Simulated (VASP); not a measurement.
# CdSe (F-43m) in VASP: single point with PBEsol

Aim: the single point of CdSe with PBEsol.

All numbers are computed with VASP 6.6.1; they aren't measurements. Logs are shortened: lines on timing, memory, paths and dates and some standing lists are left out, and cuts for length are marked.

### Step 1. The crystal as given

The structure is cubic, space group F-43m (No. 216). The conventional cell has a = 6.141 Å, b = 6.141 Å, c = 6.141 Å, α = 90.00°, β = 90.00°, γ = 90.00°. Cd (site symmetry -43m) is surrounded by 4 Se at 2.66 Å. Around Se (site symmetry -43m) lie 4 Cd at 2.66 Å.

Measurements of this composition are mostly on another form, of space group No. 186.

### Step 2. Single point, PBEsol

Contents of INCAR:

```
SYSTEM = CdSe
ALGO = Normal ; EDIFF = 1E-6
ENCUT = 520 ; GGA = PS
ISIF = 2 ; ISMEAR = 0
LASPH = .True. ; LCHARG = .False.
LREAL = .False. ; LWAVE = .False.
NBANDS = 16 ; NELM = 100
PREC = Accurate ; SIGMA = 0.1
```

Contents of KPOINTS:

```
k-points
0
Gamma
  6 6 6
  0 0 0
```

Contents of POSCAR:

```
CdSe
1.0
    0.0000000000      3.0702711986      3.0702711986
    3.0702711986      0.0000000000      3.0702711986
    3.0702711986      3.0702711986      0.0000000000
Cd Se
1 1
Direct
    0.0000000000      0.0000000000      0.0000000000
    0.7500000000      0.7500000000      0.7500000000
```

Potentials or basis: VASP PAW PBE potentials, release 64 (Cd, Se).

Command:

```
$ cat potpaw_PBE.64/Cd/POTCAR potpaw_PBE.64/Se/POTCAR > POTCAR
$ mpirun -np 1 vasp_std > vasp.out
```

OUTCAR:

```text
SYSTEM = CdSe
   EDIFF = 1E-6
   ENCUT = 520
   GGA = PS
   ISIF = 2
   ISMEAR = 0
   LASPH = .True.
   LREAL = .False.
   NELM = 100
   PREC = Accurate

 ion  position               nearest neighbor table
   1  0.000  0.000  0.000-   2 2.66   2 2.66   2 2.66   2 2.66
   2  0.750  0.750  0.750-   1 2.66   1 2.66   1 2.66   1 2.66

  LATTYP: Found a face centered cubic cell.
 ALAT       =     6.1405423972

  Lattice vectors:

 A1 = (   0.0000000000,   3.0702711986,   3.0702711986)
 A2 = (   3.0702711986,   0.0000000000,   3.0702711986)
 A3 = (   3.0702711986,   3.0702711986,   0.0000000000)

Analysis of symmetry for initial positions (statically):
=====================================================================
 Subroutine PRICEL returns:
 Original cell was already a primitive cell.

 Routine SETGRP: Setting up the symmetry group for a
 face centered cubic supercell.

 Subroutine GETGRP returns: Found 24 space group operations
 (whereof 24 operations were pure point group operations)
 out of a pool of 48 trial point group operations.

The static configuration has the point symmetry T_d .

Analysis of symmetry for dynamics (positions and initial velocities):
=====================================================================
 Subroutine PRICEL returns:
 Original cell was already a primitive cell.

 Routine SETGRP: Setting up the symmetry group for a
 face centered cubic supercell.

 Subroutine GETGRP returns: Found 24 space group operations
 (whereof 24 operations were pure point group operations)
 out of a pool of 48 trial point group operations.

The dynamic configuration has the point symmetry T_d .

 Subroutine INISYM returns: Found 24 space group operations
 (whereof 24 operations are pure point group operations),
 and found     1 'primitive' translations

----------------------------------------------------------------------------------------

                                     Primitive cell

  volume of cell :      57.8842

  direct lattice vectors                    reciprocal lattice vectors
     0.000000000  3.070271199  3.070271199    -0.162852063  0.162852063  0.162852063
     3.070271199  0.000000000  3.070271199     0.162852063 -0.162852063  0.162852063
     3.070271199  3.070271199  0.000000000     0.162852063  0.162852063 -0.162852063

  length of vectors
     4.342019169  4.342019169  4.342019169     0.282068048  0.282068048  0.282068048

  position of ions in fractional coordinates (direct lattice)
     0.000000000  0.000000000  0.000000000
     0.750000000  0.750000000  0.750000000
[... 69 lines left out ...]
   LREAL  =      F    real-space projection
   EDIFFG = 0.1E-04   stopping-criterion for IOM
   NSW    =      0    number of steps for IOM
   IBRION =     -1    ionic relax: 0-MD 1-quasi-New 2-CG
   NFREE  =      0    steps in history (QN), initial steepest desc. (CG)
   ISIF   =      2    stress and relaxation
   ISYM   =      2    0-nonsym 1-usesym 2-fastsym
   POTIM  = 0.5000    time-step for ionic-motion
   TEBEG  =    0.0;   TEEND  =   0.0 temperature during run
   PSTRESS=    0.0 pullay stress
   NELECT =      18.0000    total number of electrons
   NUPDOWN=      -1.0000    fix difference up-down
   EMIN   =  10.00;   EMAX   =-10.00  energy-range for DOS
   EFERMI =   0.00;   METHOD = LEGACY
   ISMEAR =     0;   SIGMA  =   0.10  broadening in eV -4-tet -1-fermi 0-gaus
   EFERMI_NEDOS =   21; number of points for ismear=-14 and -15
   IALGO  =     38    algorithm
   IMIX   =      4    mixing-type and parameters
     AMIX     =   0.40;   BMIX     =  1.00
     AMIX_MAG =   1.60;   BMIX_MAG =  1.00
  volume/ion in A,a.u.               =      28.94       195.31
  Fermi-wavevector in a.u.,A,eV,Ry     =   1.109121  2.095935 16.737199  1.230149
  Thomas-Fermi vector in A             =   2.245657
   LORBIT       =      0    0 simple, 1 ext, 2 COOP (PROOUT), +10 PAW based schemes
   GGA     = PS    functional components
   LHFCALC =     F    Hartree Fock is set to
   AEXX    =    0.0000 exact exchange contribution
   IVDW    =     0    specifies the selected vdW correction
   LEPSILON=     F    determine dielectric tensor
   LRPA    =     F    only Hartree local field effects (RPA)
 non-spin polarized calculation
 Gauss-broadening in eV      SIGMA  =   0.10
  energy-cutoff  :      520.00
  volume of cell :       57.88
 maximum number of plane-waves:      1588
   NGX = 17   NGY = 17   NGZ = 17

 number of electron      18.0000008 magnetization

 Free energy of the ion-electron system (eV)
  ---------------------------------------------------
  ext. energy  EPLUGINS =         0.00000000
  ---------------------------------------------------
  free energy    TOTEN  =        -6.16848989 eV

  energy without entropy =       -6.16847995  energy(sigma->0) =       -6.16848492

 E-fermi :   0.8169     XC(G=0):  -8.9680

 val. band max:        0.5929897966   @ k =   0.0000   0.0000   0.0000
 cond. band min:       1.0171712139   @ k =   0.0000   0.0000   0.0000
 fundamental gap:      0.4241814173
 Fermi energy:         0.8169127736

 k-point     1 :       0.0000    0.0000    0.0000
  band No.  band energies     occupation
      1     -11.8729      2.00000
      2      -7.2289      2.00000
      3      -7.2289      2.00000
      4      -7.2289      2.00000
      5      -6.8781      2.00000
      6      -6.8781      2.00000
[... 281 lines left out ...]
      3      -7.0358      2.00000
      4      -6.9376      2.00000
      5      -6.8521      2.00000
      6      -6.4569      2.00000
[... 8 lines left out ...]
     15      13.1995      0.00000
     16      13.3880      0.00000

------------------------ aborting loop because EDIFF is reached ----------------------------------------

  FORCE on cell =-STRESS in cart. coord.  units (eV):
  Direction    XX          YY          ZZ          XY          YZ          ZX
  --------------------------------------------------------------------------------------
  -------------------------------------------------------------------------------------
  Total       -0.3986661     -0.3986661     -0.3986661      0.0000000      0.0000000      0.0000000
  in kB      -11.0346780    -11.0346780    -11.0346780      0.0000000      0.0000000      0.0000000
  external PRESSURE =     -11.0346780 kB  Pullay stress =       0.0000000 kB

 VOLUME and BASIS-vectors are now :
 -----------------------------------------------------------------------------
  energy-cutoff  :      520.00
  volume of cell :       57.88
      direct lattice vectors                 reciprocal lattice vectors
     0.000000000  3.070271199  3.070271199    -0.162852063  0.162852063  0.162852063
     3.070271199  0.000000000  3.070271199     0.162852063 -0.162852063  0.162852063
     3.070271199  3.070271199  0.000000000     0.162852063  0.162852063 -0.162852063

 POSITION                                       TOTAL-FORCE (eV/Angst)
 -----------------------------------------------------------------------------------
      0.00000      0.00000      0.00000        -0.000000     -0.000000      0.000000
      4.60541      4.60541      4.60541         0.000000      0.000000     -0.000000
 -----------------------------------------------------------------------------------
    total drift:                                0.000000      0.000000      0.000000

  FREE ENERGIE OF THE ION-ELECTRON SYSTEM (eV)
  ---------------------------------------------------
  free  energy   TOTEN  =        -6.1684898861 eV

  energy  without entropy=       -6.1684799456  energy(sigma->0) =       -6.16848492
```

OSZICAR:

```text
N       E                     dE             d eps       ncg     rms          rms(c)
DAV:   1     0.103883223877E+03    0.10388E+03   -0.86673E+03   520   0.100E+03
DAV:   2    -0.267768163217E+01   -0.10656E+03   -0.10062E+03   640   0.244E+02
DAV:   3    -0.653703488817E+01   -0.38594E+01   -0.38546E+01   584   0.484E+01
DAV:   4    -0.655277362173E+01   -0.15739E-01   -0.15738E-01   704   0.308E+00
DAV:   5    -0.655287127404E+01   -0.97652E-04   -0.97652E-04   576   0.210E-01    0.559E+00
DAV:   6    -0.619245401759E+01    0.36042E+00   -0.57557E-01   728   0.958E+00    0.457E+00
DAV:   7    -0.616984702021E+01    0.22607E-01   -0.12664E-01   584   0.242E+00    0.209E+00
DAV:   8    -0.616852571506E+01    0.13213E-02   -0.12603E-02   568   0.136E+00    0.217E-01
DAV:   9    -0.616844119991E+01    0.84515E-04   -0.13729E-03   624   0.488E-01    0.433E-02
DAV:  10    -0.616846307563E+01   -0.21876E-04   -0.14692E-04   656   0.155E-01    0.385E-02
DAV:  11    -0.616849041289E+01   -0.27337E-04   -0.48529E-05   616   0.505E-02    0.171E-02
DAV:  12    -0.616848988607E+01    0.52682E-06   -0.16193E-06   504   0.158E-02
   1 F= -.61684899E+01 E0= -.61684849E+01  d E =-.994048E-05
```

Wall time 7.4 s (1 thread of Intel Xeon Platinum 8559C (Emerald Rapids), shared host); peak memory 0.18 GiB.

Results:

* Free energy: -6.1685 eV
* Pressure: -1.1 GPa
* Band gap on the k mesh: 0.42 eV, direct

Levels at points of the mesh, in eV from the valence-band top:
| k point | band 5 | band 6 | band 7 | band 8 | band 9 | band 10 | band 11 | band 12 | band 13 | band 14 |
| --- | --- | --- | --- | --- | --- | --- | --- | --- | --- | --- |
| (0.00, 0.00, 0.00) | -7.47 | -7.47 | 0.00 | 0.00 | 0.00 | 0.42 | 5.85 | 5.85 | 5.85 | 9.48 |
| (0.50, 0.00, 0.00) | -7.45 | -7.20 | -4.29 | -0.72 | -0.72 | 2.25 | 6.35 | 6.35 | 7.20 | 9.79 |
| (0.50, 0.50, 0.00) | -7.42 | -7.14 | -4.00 | -1.78 | -1.78 | 3.05 | 3.64 | 8.85 | 9.96 | 9.96 |

Caveat: the PAW data sets were made with another functional, which shifts forces and pressure a little.
